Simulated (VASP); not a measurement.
# Gap, carriers and strain in HfS2 (P-3m1), part 8 of 10

Wanted: where the band edges of HfS2 lie, how heavy the carriers are and how strain moves the gap. The start is a computed cell from the Materials Project.

VASP 6.6.1, plane waves and PAW; the level of theory is named at each step.

So far, least gap on mesh and path (eV): step 3 (bands on a dense mesh, PBE) 1.17; step 5 (bands with spin-orbit coupling, PBE, spin-orbit coupling) 1.11; step 8 (bands on the mesh of the strain series, PBE) 1.17; step 10 (bands of the strained cell, strain hydrostatic -0.5 %, PBE) 1.12; step 12 (bands of the strained cell, strain hydrostatic 0.5 %, PBE) 1.22.

**16. Bands of the strained cell, strain along x 0.5 %**

Level of this step: PBE; plane waves and PAW (Hf_pv, S) (VASP).

INCAR

```
SYSTEM = HfS2
PREC = Accurate
ENCUT = 400
EDIFF = 1E-06
NELM = 100
ISMEAR = 0
SIGMA = 0.02
LREAL = .FALSE.
ALGO = Normal
GGA = PE
NBANDS = 24
LASPH = .TRUE.
LORBIT = 11
LWAVE = .FALSE.
LCHARG = .FALSE.
KPAR = 4
ISIF = 2
```

POSCAR

```
HfS2
1.0
    3.6578623200      0.0000000000      0.0000000000
   -1.8289311600      3.1520420000      0.0000000000
    0.0000000000      0.0000000000      6.0555620000
Hf S
1 2
Direct
    0.0000000000      0.0000000000      0.0000000000
    0.6662968399      0.3325926797      0.7625660691
    0.3337031601      0.6674073203      0.2374339309
```

KPOINTS

```
Automatic mesh
0
Gamma
8 8 6
0 0 0
```

KPOINTS_OPT

```
Line mode
16
Line-mode
Reciprocal
  0.00000000   0.00000000   0.00000000 GAMMA
  0.66833745  -0.33416872   0.00000000 X

  0.66833745  -0.33416872   0.00000000 X
  0.50000000   0.00000000   0.00000000 S

  0.50000000   0.00000000   0.00000000 S
  0.50000000   0.00000000   0.50000000 R

  0.50000000   0.00000000   0.50000000 R
  0.66833745  -0.33416872   0.50000000 A

  0.66833745  -0.33416872   0.50000000 A
  0.00000000   0.00000000   0.50000000 Z

  0.00000000   0.00000000   0.50000000 Z
  0.00000000   0.00000000   0.00000000 GAMMA

  0.00000000   0.00000000   0.00000000 GAMMA
  0.00000000   0.50000000   0.00000000 Y

  0.00000000   0.50000000   0.00000000 Y
  0.33166255   0.33416872   0.00000000 X1

  0.33166255   0.33416872   0.00000000 X1
  0.33166255   0.33416872   0.50000000 A1

  0.33166255   0.33416872   0.50000000 A1
  0.00000000   0.50000000   0.50000000 T

  0.00000000   0.50000000   0.50000000 T
  0.00000000   0.50000000   0.00000000 Y

  0.00000000   0.00000000   0.50000000 Z
  0.00000000   0.50000000   0.50000000 T
```

Potentials, in the order of the species: Hf_pv and S (PBE family, release 64).

On the command line:

```bash
> mpirun -np 4 vasp_std
```

Output:

```text
[... set-up lines as in an earlier step ...]
 entering main loop
       N       E                     dE             d eps       ncg     rms          rms(c)
DAV:   1     0.787550309415E+02    0.78755E+02   -0.89344E+03  5496   0.659E+02
DAV:   2    -0.198917130362E+02   -0.98647E+02   -0.94444E+02  6936   0.178E+02
DAV:   3    -0.247102297778E+02   -0.48185E+01   -0.47970E+01  7280   0.335E+01
DAV:   4    -0.247685241184E+02   -0.58294E-01   -0.58286E-01  6720   0.437E+00
[...]
DAV:  12    -0.229104749287E+02   -0.10108E-04   -0.25369E-05  6776   0.233E-02    0.188E-02
DAV:  13    -0.229104783316E+02   -0.34029E-05   -0.56165E-06  7136   0.100E-02    0.575E-03
DAV:  14    -0.229104786993E+02   -0.36770E-06   -0.58960E-07  6024   0.373E-03
   1 F= -.22910479E+02 E0= -.22910479E+02  d E =-.110342E-25
 Start KPOINTS_OPT (optional k-point list driver)
k-point batch [1-114\192]
       N       E                     dE             ncg
DAV:   1    -0.110763942271E+05   -0.64943E+05     5480
DAV:   2    -0.218814741758E+05   -0.10805E+05     7056
DAV:   3    -0.223963113475E+05   -0.51484E+03     7152
DAV:   4    -0.224027794469E+05   -0.64681E+01     6824
DAV:   5    -0.224029015105E+05   -0.12206E+00     7464
DAV:   6    -0.224029045800E+05   -0.30695E-02     7088
DAV:   7    -0.224029046713E+05   -0.91338E-04     7432
DAV:   8    -0.224029046739E+05   -0.26038E-05     4944
DAV:   9    -0.224029046743E+05   -0.43441E-06     5336
k-point batch [115-192\192]
       N       E                     dE             ncg
DAV:   1     0.647321379222E+03   -0.57347E+05     3800
DAV:   2    -0.667855176783E+04   -0.73259E+04     4776
DAV:   3    -0.701565045708E+04   -0.33710E+03     4992
DAV:   4    -0.701984158261E+04   -0.41911E+01     4496
DAV:   5    -0.701992170336E+04   -0.80121E-01     5208
DAV:   6    -0.701992365924E+04   -0.19559E-02     4600
DAV:   7    -0.701992371717E+04   -0.57933E-04     5136
DAV:   8    -0.701992371876E+04   -0.15898E-05     3280
DAV:   9    -0.701992371904E+04   -0.27469E-06     3672
```

Wall time 62 s (4 MPI ranks of Intel Xeon Platinum 8488C (Sapphire Rapids), shared host); peak memory 1.2 GiB.

From OUTCAR (step 16):

```text
  Total       -0.1143004      0.1191135      0.4309430      0.0000000      0.0006726      0.0000000
  in kB       -2.6229174      2.7333649      9.8890965      0.0000000      0.0154348      0.0000000
  external PRESSURE =       3.3331813 kB  Pullay stress =       0.0000000 kB

 POSITION                                       TOTAL-FORCE (eV/Angst)
 -----------------------------------------------------------------------------------
      0.00000      0.00000      0.00000         0.000000     -0.000000      0.000000
      1.82893      1.04835      4.61777         0.000000      0.000698     -0.000585
     -0.00000      2.10370      1.43780        -0.000000     -0.000698      0.000585
 -----------------------------------------------------------------------------------
    total drift:                               -0.000000     -0.000000     -0.000000

  FREE ENERGIE OF THE ION-ELECTRON SYSTEM (eV)
  ---------------------------------------------------
  free  energy   TOTEN  =       -22.9104786993 eV

  energy  without entropy=      -22.9104786993  energy(sigma->0) =      -22.91047870

[... 2 parts as in an earlier step ...]

[... 1 further part left out ...]
[key lines of the parts left out:]
E-fermi :   2.9728
```

The run ends at a pressure of 0.33 GPa, with forces up to 9.1e-4 eV/Å.

**17. Strained cell, atoms relaxed**

Changes to INCAR since step 16:

```diff
@@ -10,3 +10,3 @@
 GGA = PE
-NBANDS = 24
+NBANDS = 17
 LASPH = .TRUE.
@@ -16,2 +16,5 @@
 KPAR = 4
+IBRION = 2
+NSW = 30
 ISIF = 2
+EDIFFG = -0.003
```

POSCAR

```
HfS2
1.0
    3.6396640000      0.0000000000      0.0000000000
   -1.8198320000      3.1362817900      0.0000000000
    0.0000000000      0.0000000000      6.0555620000
Hf S
1 2
Direct
    0.0000000000      0.0000000000      0.0000000000
    0.6666670000      0.3333330000      0.7618284402
    0.3333330000      0.6666670000      0.2381715598
```

KPOINTS is that of step 16.

On the command line:

```bash
> mpirun -np 4 vasp_std
```

Output:

```text
[... set-up lines as in an earlier step ...]
 entering main loop
       N       E                     dE             d eps       ncg     rms          rms(c)
DAV:   1     0.795047245867E+02    0.79505E+02   -0.95084E+03  3916   0.929E+02
DAV:   2    -0.202293957461E+02   -0.99734E+02   -0.97294E+02  5147   0.217E+02
DAV:   3    -0.246789029049E+02   -0.44495E+01   -0.44381E+01  5245   0.420E+01
DAV:   4    -0.247321671885E+02   -0.53264E-01   -0.53237E-01  5468   0.534E+00
[...]
DAV:  12    -0.229083025034E+02    0.17420E-06   -0.28863E-05  4939   0.293E-02    0.293E-02
DAV:  13    -0.229083053822E+02   -0.28788E-05   -0.66841E-06  4832   0.148E-02    0.963E-03
DAV:  14    -0.229083056265E+02   -0.24428E-06   -0.80763E-07  4013   0.576E-03
   1 F= -.22908306E+02 E0= -.22908306E+02  d E =-.229083E+02
[... from here on, the cycles between the ionic steps are left out ...]
   2 F= -.22908474E+02 E0= -.22908474E+02  d E =-.167941E-03
   3 F= -.22908511E+02 E0= -.22908511E+02  d E =-.205267E-03
   4 F= -.22908511E+02 E0= -.22908511E+02  d E =-.205169E-03
   5 F= -.22908514E+02 E0= -.22908514E+02  d E =-.346735E-05
   6 F= -.22908516E+02 E0= -.22908516E+02  d E =-.505076E-05
[...]
reached required accuracy - stopping structural energy minimisation
```

The job ended after 59 s (4 MPI ranks; peak memory 0.88 GiB).

From OUTCAR (step 17):

```text
  Total        0.2271154      0.4681651      0.4458385      0.0000000      0.0035959      0.0000000
  in kB        5.2641257     10.8512262     10.3337343      0.0000000      0.0833476      0.0000000
  external PRESSURE =       8.8163620 kB  Pullay stress =       0.0000000 kB

 POSITION                                       TOTAL-FORCE (eV/Angst)
 -----------------------------------------------------------------------------------
      0.00000      0.00000      0.00000        -0.000000      0.000000      0.000000
      1.81983      1.04304      4.60954        -0.000000      0.000412      0.000096
     -0.00000      2.09324      1.44602         0.000000     -0.000412     -0.000096
 -----------------------------------------------------------------------------------
    total drift:                                0.000000     -0.000000     -0.000000

  FREE ENERGIE OF THE ION-ELECTRON SYSTEM (eV)
  ---------------------------------------------------
  free  energy   TOTEN  =       -22.9085158461 eV

  energy  without entropy=      -22.9085158461  energy(sigma->0) =      -22.90851585

[... 2 parts as in an earlier step ...]

[... 2 further parts left out ...]
[key lines of the parts left out:]
E-fermi :   3.0854
```

**18. Bands of the strained cell**

Changes to INCAR since step 17:

```diff
@@ -10,3 +10,3 @@
 GGA = PE
-NBANDS = 17
+NBANDS = 24
 LASPH = .TRUE.
@@ -16,5 +16,2 @@
 KPAR = 4
-IBRION = 2
-NSW = 30
 ISIF = 2
-EDIFFG = -0.003
```

POSCAR

```
HfS2
1.0
    3.6396640000      0.0000000000      0.0000000000
   -1.8198320000      3.1362817900      0.0000000000
    0.0000000000      0.0000000000      6.0555620000
Hf S
1 2
Direct
    0.0000000000      0.0000000000      0.0000000000
    0.6662866025      0.3325722050      0.7612082595
    0.3337133975      0.6674277950      0.2387917405
```

KPOINTS is that of step 17.

KPOINTS_OPT

```
Line mode
16
Line-mode
Reciprocal
  0.00000000   0.00000000   0.00000000 GAMMA
  0.66834586  -0.33417293   0.00000000 X

  0.66834586  -0.33417293   0.00000000 X
  0.50000000   0.00000000   0.00000000 S

  0.50000000   0.00000000   0.00000000 S
  0.50000000   0.00000000   0.50000000 R

  0.50000000   0.00000000   0.50000000 R
  0.66834586  -0.33417293   0.50000000 A

  0.66834586  -0.33417293   0.50000000 A
  0.00000000   0.00000000   0.50000000 Z

  0.00000000   0.00000000   0.50000000 Z
  0.00000000   0.00000000   0.00000000 GAMMA

  0.00000000   0.00000000   0.00000000 GAMMA
  0.00000000   0.50000000   0.00000000 Y

  0.00000000   0.50000000   0.00000000 Y
  0.33165414   0.33417293   0.00000000 X1

  0.33165414   0.33417293   0.00000000 X1
  0.33165414   0.33417293   0.50000000 A1

  0.33165414   0.33417293   0.50000000 A1
  0.00000000   0.50000000   0.50000000 T

  0.00000000   0.50000000   0.50000000 T
  0.00000000   0.50000000   0.00000000 Y

  0.00000000   0.00000000   0.50000000 Z
  0.00000000   0.50000000   0.50000000 T
```

On the command line:

```bash
> mpirun -np 4 vasp_std
```

Output:

```text
[... set-up lines as in an earlier step ...]
 entering main loop
       N       E                     dE             d eps       ncg     rms          rms(c)
DAV:   1     0.797532133494E+02    0.79753E+02   -0.89396E+03  5488   0.661E+02
DAV:   2    -0.198818942061E+02   -0.99635E+02   -0.95357E+02  6792   0.180E+02
DAV:   3    -0.246780567912E+02   -0.47962E+01   -0.47750E+01  7336   0.337E+01
DAV:   4    -0.247351827518E+02   -0.57126E-01   -0.57118E-01  6568   0.434E+00
[...]
DAV:  12    -0.229085120808E+02   -0.86823E-05   -0.26144E-05  6792   0.237E-02    0.187E-02
DAV:  13    -0.229085153496E+02   -0.32688E-05   -0.58007E-06  7104   0.101E-02    0.548E-03
DAV:  14    -0.229085157409E+02   -0.39128E-06   -0.61663E-07  6032   0.375E-03
   1 F= -.22908516E+02 E0= -.22908516E+02  d E =-.541921E-22
 Start KPOINTS_OPT (optional k-point list driver)
k-point batch [1-114\192]
       N       E                     dE             ncg
DAV:   1    -0.107856902497E+05   -0.64183E+05     5480
DAV:   2    -0.216738836151E+05   -0.10888E+05     6904
DAV:   3    -0.221896671088E+05   -0.51578E+03     7192
DAV:   4    -0.221960881491E+05   -0.64210E+01     6664
DAV:   5    -0.221962089030E+05   -0.12075E+00     7480
DAV:   6    -0.221962119424E+05   -0.30394E-02     6920
DAV:   7    -0.221962120327E+05   -0.90348E-04     7520
DAV:   8    -0.221962120352E+05   -0.25080E-05     4704
DAV:   9    -0.221962120357E+05   -0.43861E-06     5352
k-point batch [115-192\192]
       N       E                     dE             ncg
DAV:   1     0.111719465576E+04   -0.57254E+05     3784
DAV:   2    -0.624390987338E+04   -0.73611E+04     4856
DAV:   3    -0.658184922282E+04   -0.33794E+03     4952
DAV:   4    -0.658600629234E+04   -0.41571E+01     4592
DAV:   5    -0.658608550139E+04   -0.79209E-01     5136
DAV:   6    -0.658608746544E+04   -0.19640E-02     4784
DAV:   7    -0.658608752319E+04   -0.57754E-04     5136
DAV:   8    -0.658608752477E+04   -0.15787E-05     3208
DAV:   9    -0.658608752504E+04   -0.27223E-06     3640
```

Wall time 66 s (4 MPI ranks); peak memory 1.2 GiB; 4.3 min of CPU time.

OUTCAR, selected parts (step 18):

```text
  Total        0.2297542      0.4666486      0.4479838      0.0000000      0.0010662      0.0000000
  in kB        5.3252883     10.8160750     10.3834587      0.0000000      0.0247131      0.0000000
  external PRESSURE =       8.8416074 kB  Pullay stress =       0.0000000 kB

 POSITION                                       TOTAL-FORCE (eV/Angst)
 -----------------------------------------------------------------------------------
      0.00000      0.00000      0.00000         0.000000      0.000000      0.000000
      1.81983      1.04304      4.60954        -0.000000      0.000624      0.000016
     -0.00000      2.09324      1.44602         0.000000     -0.000624     -0.000016
 -----------------------------------------------------------------------------------
    total drift:                                0.000000      0.000000     -0.000000

  FREE ENERGIE OF THE ION-ELECTRON SYSTEM (eV)
  ---------------------------------------------------
  free  energy   TOTEN  =       -22.9085157409 eV

  energy  without entropy=      -22.9085157409  energy(sigma->0) =      -22.90851574

[... 2 parts as in an earlier step ...]

[... 1 further part left out ...]
[key lines of the parts left out:]
E-fermi :   3.0416
```

The electronic bands at the labelled points (eV, zero at the valence-band top; v1 is the highest filled band, c1 the lowest empty one):

| point | v4 | v3 | v2 | v1 | c1 | c2 | c3 | c4 |
| --- | --- | --- | --- | --- | --- | --- | --- | --- |
| Γ | -2.65 | -0.06 | -0.03 | 0.00 | 2.03 | 2.07 | 2.65 | 5.52 |
| 0.47 of the way | -2.83 | -2.24 | -1.46 | -0.41 | 2.27 | 2.76 | 3.91 | 5.04 |
| X | -3.42 | -2.06 | -2.03 | -1.62 | 2.68 | 3.73 | 3.76 | 5.71 |
| 0.53 of the way | -2.38 | -2.24 | -2.07 | -1.60 | 2.12 | 3.84 | 3.93 | 5.73 |
| S | -2.40 | -2.38 | -1.78 | -1.19 | 1.29 | 4.09 | 4.17 | 6.32 |
| 0.47 of the way | -2.43 | -2.33 | -1.37 | -1.10 | 1.25 | 4.09 | 4.18 | 5.93 |
| R | -2.49 | -2.29 | -1.00 | -0.91 | 1.14 | 4.08 | 4.19 | 5.85 |
| 0.47 of the way | -2.41 | -2.37 | -1.75 | -1.15 | 1.87 | 3.88 | 3.94 | 5.59 |
| A | -3.57 | -2.04 | -1.78 | -1.76 | 2.84 | 3.42 | 3.44 | 6.25 |
| 0.53 of the way | -2.53 | -1.94 | -1.51 | -0.72 | 2.46 | 2.49 | 4.13 | 5.19 |
| Z | -2.63 | -1.64 | -0.12 | -0.10 | 2.00 | 2.04 | 2.93 | 5.84 |
| 0.53 of the way | -2.64 | -0.75 | -0.07 | -0.04 | 2.02 | 2.06 | 2.83 | 5.66 |
| Γ | -2.65 | -0.06 | -0.03 | 0.00 | 2.03 | 2.07 | 2.65 | 5.52 |
| 0.47 of the way | -2.44 | -2.39 | -0.92 | -0.31 | 1.74 | 3.18 | 3.43 | 5.40 |
| Y | -2.41 | -2.41 | -1.76 | -1.23 | 1.29 | 4.12 | 4.17 | 6.33 |
| 0.47 of the way | -2.39 | -2.24 | -2.09 | -1.60 | 2.10 | 3.87 | 3.94 | 5.73 |
| X1 | -3.42 | -2.06 | -2.03 | -1.62 | 2.68 | 3.73 | 3.76 | 5.71 |
| 0.47 of the way | -3.49 | -1.93 | -1.91 | -1.80 | 2.76 | 3.58 | 3.61 | 5.94 |
| A1 | -3.57 | -2.04 | -1.78 | -1.76 | 2.84 | 3.42 | 3.44 | 6.25 |
| 0.53 of the way | -2.41 | -2.39 | -1.77 | -1.14 | 1.86 | 3.91 | 3.94 | 5.59 |
| T | -2.53 | -2.29 | -1.04 | -0.90 | 1.15 | 4.11 | 4.20 | 5.83 |
| 0.47 of the way | -2.48 | -2.32 | -1.26 | -1.12 | 1.23 | 4.11 | 4.18 | 5.87 |
| Y | -2.41 | -2.41 | -1.76 | -1.23 | 1.29 | 4.12 | 4.17 | 6.33 |
| jump to Z | -2.63 | -1.64 | -0.12 | -0.10 | 2.00 | 2.04 | 2.93 | 5.84 |
| 0.47 of the way | -2.45 | -2.08 | -0.92 | -0.75 | 1.68 | 3.23 | 3.80 | 4.99 |
| T | -2.53 | -2.29 | -1.04 | -0.90 | 1.15 | 4.11 | 4.20 | 5.83 |

Of the projections kept (Hf, S), the largest for each band there; the rest of the weight can lie on other orbitals:

| point | v4 | v3 | v2 | v1 | c1 | c2 | c3 | c4 |
| --- | --- | --- | --- | --- | --- | --- | --- | --- |
| Γ | S 0.54 | S 0.98 | S 0.93 | S 0.93 | Hf 0.98 | Hf 0.98 | Hf 0.90 | S 0.57 |
| X | S 0.62 | S 0.73 | S 0.73 | S 0.77 | Hf 0.98 | Hf 0.78 | Hf 0.78 | Hf 0.88 |
| S | S 0.63 | S 0.59 | S 0.85 | S 0.82 | Hf 0.78 | Hf 0.99 | Hf 0.98 | Hf 0.88 |
| R | S 0.60 | S 0.66 | S 0.82 | S 0.85 | Hf 0.85 | Hf 1.00 | Hf 0.98 | Hf 0.60 |
| A | S 0.63 | S 0.77 | S 0.72 | S 0.72 | Hf 0.99 | Hf 0.83 | Hf 0.83 | Hf 0.83 |
| Z | S 0.53 | S 0.96 | S 0.94 | S 0.94 | Hf 0.98 | Hf 0.98 | Hf 0.81 | Hf 0.62 |

Between step 8 and this run (strain along y -0.5 %) the value for the least gap on mesh and path moves from 1.17 eV to 1.14 eV.

**19. Strained cell, atoms relaxed**

Changes to INCAR since step 18:

```diff
@@ -10,3 +10,3 @@
 GGA = PE
-NBANDS = 24
+NBANDS = 17
 LASPH = .TRUE.
@@ -16,2 +16,5 @@
 KPAR = 4
+IBRION = 2
+NSW = 30
 ISIF = 2
+EDIFFG = -0.003
```

POSCAR

```
HfS2
1.0
    3.6396640000      0.0000000000      0.0000000000
   -1.8198320000      3.1678022100      0.0000000000
    0.0000000000      0.0000000000      6.0555620000
Hf S
1 2
Direct
    0.0000000000      0.0000000000      0.0000000000
    0.6666670000      0.3333330000      0.7618284402
    0.3333330000      0.6666670000      0.2381715598
```

KPOINTS is that of step 18.

On the command line:

```bash
> mpirun -np 4 vasp_std
```

Output:

```text
[... set-up lines as in an earlier step ...]
 entering main loop
       N       E                     dE             d eps       ncg     rms          rms(c)
DAV:   1     0.779118865590E+02    0.77912E+02   -0.95646E+03  3940   0.929E+02
DAV:   2    -0.202442373616E+02   -0.98156E+02   -0.95819E+02  5060   0.216E+02
DAV:   3    -0.247160314171E+02   -0.44718E+01   -0.44598E+01  5256   0.419E+01
DAV:   4    -0.247714961074E+02   -0.55465E-01   -0.55433E-01  5392   0.541E+00
[...]
DAV:  12    -0.229101989245E+02   -0.19134E-05   -0.24910E-05  4981   0.271E-02    0.288E-02
DAV:  13    -0.229102017043E+02   -0.27798E-05   -0.68123E-06  4711   0.146E-02    0.880E-03
DAV:  14    -0.229102019310E+02   -0.22665E-06   -0.87039E-07  4022   0.599E-03
   1 F= -.22910202E+02 E0= -.22910202E+02  d E =-.229102E+02
[... from here on, the cycles between the ionic steps are left out ...]
   2 F= -.22910418E+02 E0= -.22910418E+02  d E =-.215893E-03
   3 F= -.22910469E+02 E0= -.22910469E+02  d E =-.267293E-03
   4 F= -.22910472E+02 E0= -.22910472E+02  d E =-.270291E-03
   5 F= -.22910472E+02 E0= -.22910472E+02  d E =-.270426E-03
   6 F= -.22910476E+02 E0= -.22910476E+02  d E =-.359366E-05
   7 F= -.22910477E+02 E0= -.22910477E+02  d E =-.504673E-05
[...]
reached required accuracy - stopping structural energy minimisation
```

The job ended after 63 s (4 MPI ranks; peak memory 0.9 GiB).

Parts of OUTCAR (step 19):

```text
  Total        0.1211923     -0.1187530      0.4284177      0.0000000     -0.0032931      0.0000000
  in kB        2.7810684     -2.7250934      9.8311470      0.0000000     -0.0755683      0.0000000
  external PRESSURE =       3.2957073 kB  Pullay stress =       0.0000000 kB

 POSITION                                       TOTAL-FORCE (eV/Angst)
 -----------------------------------------------------------------------------------
      0.00000      0.00000      0.00000        -0.000000      0.000000      0.000000
      1.81983      1.05825      4.61777         0.000000     -0.000472     -0.000541
     -0.00000      2.10955      1.43780        -0.000000      0.000472      0.000541
 -----------------------------------------------------------------------------------
    total drift:                                0.000000     -0.000000      0.000000

  FREE ENERGIE OF THE ION-ELECTRON SYSTEM (eV)
  ---------------------------------------------------
  free  energy   TOTEN  =       -22.9104774041 eV

  energy  without entropy=      -22.9104774041  energy(sigma->0) =      -22.91047740

[... 2 parts as in an earlier step ...]

[... 2 further parts left out ...]
[key lines of the parts left out:]
E-fermi :   2.9733
```

(Continued in part 9 of 10.)

[Lines on the potential files, build, host, timing and source positions are cut from VASP's logs without a mark.]

[Logs are printed without paths, hosts, clocks, repeated set-up lines and the standing remarks that a program may print on its own settings, such as how far it seeks lower states.]

[Hosts, paths, dates, database ids (printed as entryN), source tags and the programs' standing remarks are cut or masked in the printed files.]

[In band tables of VASP the shares of atoms and orbitals are scaled to a sum of 1 inside the atoms' spheres.]

[Gaps and slopes under strain along one axis are those of the sampled path and mesh points; where strain splits equal valleys, another of them can be the edge.]
